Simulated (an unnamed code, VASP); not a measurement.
# YSb in two plane-wave programs, part 2 of 2

Wanted: the spread between two codes on one cell, functional and k mesh.

VASP 6.6.1 and the unnamed code.

So far: Starting point; VASP: relaxation of cell and atoms, r2SCAN with rVV10.

The database entry behind the starting cell differs from later determinations by our own check (about 0.5 % long), so it need not match the best structure at ambient conditions.

### 3. The unnamed code: relaxation of cell and atoms, r2SCAN with rVV10

Level of this step: the unnamed code beside VASP: Kohn-Sham DFT, plane waves, r2SCAN with rVV10 (unnamed code).

The unnamed code runs on its default PAW (the set named soft_2) files.

The same cell, functional, mesh and smearing now go to the unnamed code, which takes its cutoff from its data sets.

Input file input.yaml:

```yaml
crystal:
  lattice:
    - [0.0, 3.095, 3.095]
    - [3.095, 0.0, 3.095]
    - [3.095, 3.095, 0.0]
  atoms:
    - { symbol: Sb, position: [0.0, 0.0, 0.0] }
    - { symbol: "Y", position: [0.5, 0.5, 0.5] }
hamiltonian:
  xc: r2scan
  pseudopotentials: { kind: paw }
  dispersion: rvv10
kpoints:
  mp_grid: { grid: [6, 6, 6] }
scf:
  occupations: { method: gaussian, width: 0.03 }
relax:
  f_tol: 0.01
  max_steps: 60
  cell: { stress_tol: 0.05 }
output:
  forces: true
  stress: true
```

On the command line:

```console
$ dft run input.yaml --threads 4 --pin off --max-ram 9216MiB --backend cpu --events-out ev --progress --plain --runs-dir out
```

Numbers of over 12 decimals in the logs are rounded to 6 here.

The program printed:

```text
Engine: dft, aarch64-unknown-linux-gnu
Pseudopotentials: kind: paw
Pseudopotential: Sb, paw, valence charge 15, recommended cutoff 500 eV (meta_gga), Sb.paw
Pseudopotential: Y, paw, valence charge 11, recommended cutoff 500 eV (meta_gga), Y.paw
Functional definition: r2SCAN+rVV10
  parameter k0 = 0.174
  parameter k1 = 0.065
  parameter a1 = 4.9479
  exchange = r2scan_x(k0 = k0, k1 = k1, a1 = a1)
  correlation = r2scan_c + rvv10(11.95, 0.0093)
Crystal: 2 atoms, lattice volume = 59.294 Å³
Basis set: ecut = 500 eV, 1459 PW (Γ), exchange–correlation on 144×144×144 points (64 copies of the dense FFT grid, shifted against one another)
Bands: 17, of which v1, the nominal top of the filled ones, is band 13 counted from 1 (12 counted from 0)
Symmetry: 48 space group operations
Space group: Fm-3m (ITA 225), of the structure as read, at distance tolerance 3.9e-5 Å
k-points: 16 of 216
Non-local potential: Sb, projectors of the file, l = 0: 2, l = 1: 2, l = 2: 2, l = 3: 2
Non-local potential: Y, projectors of the file, l = 0: 3, l = 1: 2, l = 2: 2, l = 3: 1
PAW form: soft (Blöchl's): semilocal exchange-correlation on the pseudo side does not see the compensation charge
rVV10 density: all electrons in the spheres
PAW frozen core: Sb, regenerated for the run's functional (the file was generated under x = pbe(κ = 0.804, μ = 0.219515), c = pbe(β = 0.066725))
PAW frozen core: Y, regenerated for the run's functional (the file was generated under x = pbe(κ = 0.804, μ = 0.219515), c = pbe(β = 0.066725))
PAW one-centre angular grid: Sb, 590 points (default); XC on 160 Gauss nodes
PAW one-centre angular grid: Y, 590 points (default); XC on 160 Gauss nodes
Initial density: superposition of atomic densities (neutral atoms: chi_scale 0, normalization atom), corrected by the library's trained network
Initial wavefunctions: pseudopotential atomic-orbital guess
Functional: x = r2scan, c = r2scan + rvv10(b = 11.95, C = 0.0093); τ floored in thin density (d = 2e-4 eV/Å³)
SCF iter   1: F=—  HF=-10358.238085 eV  |F-HF|=—  |Δ(HF+E_count)|=         —  Δρ=6.60e-3  dr2=4.75e-2  dr2_τ=7.01e-3  ethr=1.77e-3  ⟨swp⟩=5.9  Hψ=1393  notcnv=0
preconditioner: auto → none  [insulator: Δε(μ)=0.311 eV  Ē_g=7.040 eV  σ=0.030 eV  W_gap=1.00  n_scr=14 (ndim 8)  ℏωp=13.6 eV  f_vac=0.000  D(μ)=0.00/eV (n_scr^D=0)  ε∞_Penn≈4.8]
SCF iter   2: F=—  HF=-10358.261510 eV  |F-HF|=—  |Δ(HF+E_count)|=   2.34e-2  Δρ=2.51e-3  dr2=2.00e-3  dr2_τ=1.30e-3  ethr=1.83e-4  ⟨swp⟩=3.0  Hψ=616  notcnv=0  defer=1
SCF iter   3: F=—  HF=-10358.261927 eV  |F-HF|=—  |Δ(HF+E_count)|=   4.17e-4  Δρ=1.43e-3  dr2=5.32e-4  dr2_τ=2.69e-5  ethr=7.69e-6  ⟨swp⟩=2.0  Hψ=502  notcnv=0  defer=1
SCF iter   4: F=—  HF=-10358.262226 eV  |F-HF|=—  |Δ(HF+E_count)|=   2.99e-4  Δρ=3.47e-4  dr2=4.53e-5  dr2_τ=2.35e-6  ethr=2.05e-6  ⟨swp⟩=2.0  Hψ=332  notcnv=0  defer=1
SCF iter   5: F=—  HF=-10358.262231 eV  |F-HF|=—  |Δ(HF+E_count)|=   5.02e-6  Δρ=4.59e-5  dr2=1.58e-6  dr2_τ=6.50e-8  ethr=1.74e-7  ⟨swp⟩=2.0  Hψ=452  notcnv=0  defer=1
SCF iter   6: F=—  HF=-10358.262232 eV  |F-HF|=—  |Δ(HF+E_count)|=   2.86e-7  Δρ=1.68e-5  dr2=1.92e-7  dr2_τ=5.59e-9  ethr=6.08e-9  ⟨swp⟩=3.0  Hψ=460  notcnv=0  defer=1
SCF iter   7: F=-10358.262232 eV  HF=-10358.262232 eV  |F-HF|=5.51e-10  |Δ(HF+E_count)|=   2.40e-8  Δρ=1.96e-6  dr2=2.86e-9  dr2_τ=4.89e-11  ethr=3.85e-10  ⟨swp⟩=4.2  Hψ=819  notcnv=0
SCF 1 converged in 7 iterations: F = -10358.262232 eV  dr2 = 2.86e-9
  greatest PAW one-centre occupation: 0.996 electrons in one spin orbital (limit 2), on the Y atom at site 1 (counted from 0), in its partial waves of l = 0
relax step   1: F+E_penalty+E_count = -10358.26223155 eV  Δ(F+E_penalty+E_count) = +0.000e0 eV  max|allowed force component| = 8.520e-29 eV/Å  Δτ_max = 0.0000 Å  P = -0.128 GPa  Ω = 59.294 Å³  (7 SCF iters, dr2 threshold 1.00e-7 eV, accepted)
[...]
relax step   2: F+E_penalty+E_count = -10358.26227347 eV  Δ(F+E_penalty+E_count) = -4.193e-5 eV  max|allowed force component| = 7.724e-30 eV/Å  Δτ_max = 0.0000 Å  P = +0.115 GPa  Ω = 59.077 Å³  energy of the carried Pulay correction = +3.306e-5 eV  (4 SCF iters, dr2 threshold 4.08e-8 eV, accepted)
[...]
relax step   3: F+E_penalty+E_count = -10358.26229467 eV  Δ(F+E_penalty+E_count) = -2.120e-5 eV  max|allowed force component| = 1.270e-29 eV/Å  Δτ_max = 0.0000 Å  P = -0.000 GPa  Ω = 59.180 Å³  energy of the carried Pulay correction = +1.738e-5 eV  (4 SCF iters, dr2 threshold 3.33e-8 eV, accepted)
[...]
relax step   4: F+E_penalty+E_count = -10358.26227892 eV  Δ(F+E_penalty+E_count) = +1.576e-5 eV  max|allowed force component| = 3.205e-30 eV/Å  Δτ_max = 0.0000 Å  P = -0.000 GPa  Ω = 59.180 Å³  stress off target by 4.18e-4 GPa  SCF on the basis re-selected at this cell (its energy is not comparable with the rows above)  (4 SCF iters)
basis re-selected at this cell: Δ(F+E_penalty+E_count) = +1.576e-5 eV, ΔP = -0.000 GPa vs the last step (what re-selecting the basis moved, of the pressure what is left beyond the Pulay correction that the steps carried, after the strain that the cell walked since its last selection, with what the two solves' SCF thresholds leave and, on support functions, any second-order correction that the steps lacked; it is no m [...]
SCF converged after 4 iterations
Free energy (F): -10358.262279 eV
Harris-Foulkes:  -10358.262279 eV  (|F-HF|=1.64e-11)
Internal energy: -10358.262279 eV  (E = F + TS)
E sigma→0 (E₀):  -10358.262279 eV
Fermi energy:    9.901474 eV
--- Per-component energies (eV) ---
  E_band       = -288.516727
  E_kinetic    = 512.264923
  E_local      = -2214.286266  (includes V_loc(G=0)·N_el)
  E_nonlocal   = 413.502072
  E_hartree    = 933.259803
  E_xc         = -293.222463
  E_vxc        = -325.716261  (∫ρ·V_xc dr)
  E_paw        = -7445.243110  (= ΣΔE_a)
  E_vpaw       = -559.662355  (= ΣTr[D̂ρ^β])
  E_aug_tail   = 0.000002  (compensation charges beyond the density's cutoff)
  E_vtau       = 18.861540  (kinetic-family band-sum trace: ∫τ·v_τ [+ j·A + Jᵃ·Aᵃ] dr)
  E_ewald      = -2264.889323
  E_core_change = 0.352084  (= ΣΔE_core)
  E_smearing   = -0.000000  (= −TS)
  E_closure    = -0.000000  (closes the sum)
  Σ components = -10358.262279   (vs F -10358.262279, Δ=0.00e0)
--- Forces (eV/Å), atoms counted from 1 ---
  atom   1  Sb    -0.00000000     0.00000000    -0.00000000
  atom   2  Y      0.00000000     0.00000000     0.00000000
  max |Σ_I F_I| component: 6.21e-30 eV/Å
--- Stress (GPa, compression-positive) ---
       -0.000418      -0.000000      -0.000000
       -0.000000      -0.000418      -0.000000
       -0.000000      -0.000000      -0.000418
  P = ⅓ Tr σ = -0.0004 GPa (-0.004 kbar)
--- Relaxed structure (3 steps of the walk, 3 accepted, 1 SCFs on fresh bases) ---
  F+E_penalty+E_count = -10358.26227892 eV   max|allowed force component| = 3.205e-30 eV/Å   (the final SCF, on the basis selected at the relaxed cell)
  cell:  # Å, volume = 59.1801 Å³
    - [0, 3.093014, 3.093014]
    - [3.093014, 0, 3.093014]
    - [3.093014, 3.093014, 0]
  atoms:
    - { symbol: Sb, position: [0, 0, 0] }
    - { symbol: Y, position: [0.5, 0.5, 0.5] }
```

It took 5.6 s on 4 threads of Arm Neoverse V2, shared host; peak memory 0.56 GiB; 20 s of CPU time.

### 4. Side by side

Known differences besides the PAW data sets themselves: VASP keeps PBE cores, the unnamed code makes them for the functional; both relaxations stop at a tolerance, which leaves soft axes loose, and VASP keeps its plane-wave basis; the data sets hold 26 valence electrons in the unnamed code (default PAW (the set named soft_2) files) and 16 in VASP; the cutoff is 500 eV in the unnamed code and 450 eV in VASP; the unnamed code adds a Pulay correction to the stress that steers its cell, VASP none. Total energies have different zeros and are not compared.

The two programs side by side:

```csv
quantity,unnamed code,VASP,difference
volume (Å³),59.18,59.39,-0.35 %
"edge a after relaxation, in the typed setting (Å)",4.374,4.379,-0.12 %
```

The walks stopped with 0.00 GPa left in the unnamed code and 0.01 GPa in VASP; each walk ends within a tolerance, so the volume difference is uncertain by about these residues over the bulk modulus, most in soft cells.

### 5. Outcome

- difference in volume (relaxation of cell and atoms, r2SCAN with rVV10): -0.35 %

**Reading.** The difference in volume is -0.35 % (relaxation of cell and atoms, r2SCAN with rVV10), within the 1.2 % picked in this series as the mark of a large difference, as far as the stopping tolerances let one tell. How closely two codes agree says nothing of how well the functional describes the real material.

[Lines on the potential files, build, host, timing and source positions are cut from VASP's logs without a mark.]

[Logs are printed without paths, hosts, clocks, repeated set-up lines and the standing remarks that a program may print on its own settings, such as how far it seeks lower states.]

[Hosts, paths, dates, database ids (printed as entryN), source tags and the programs' standing remarks are cut or masked in the printed files.]
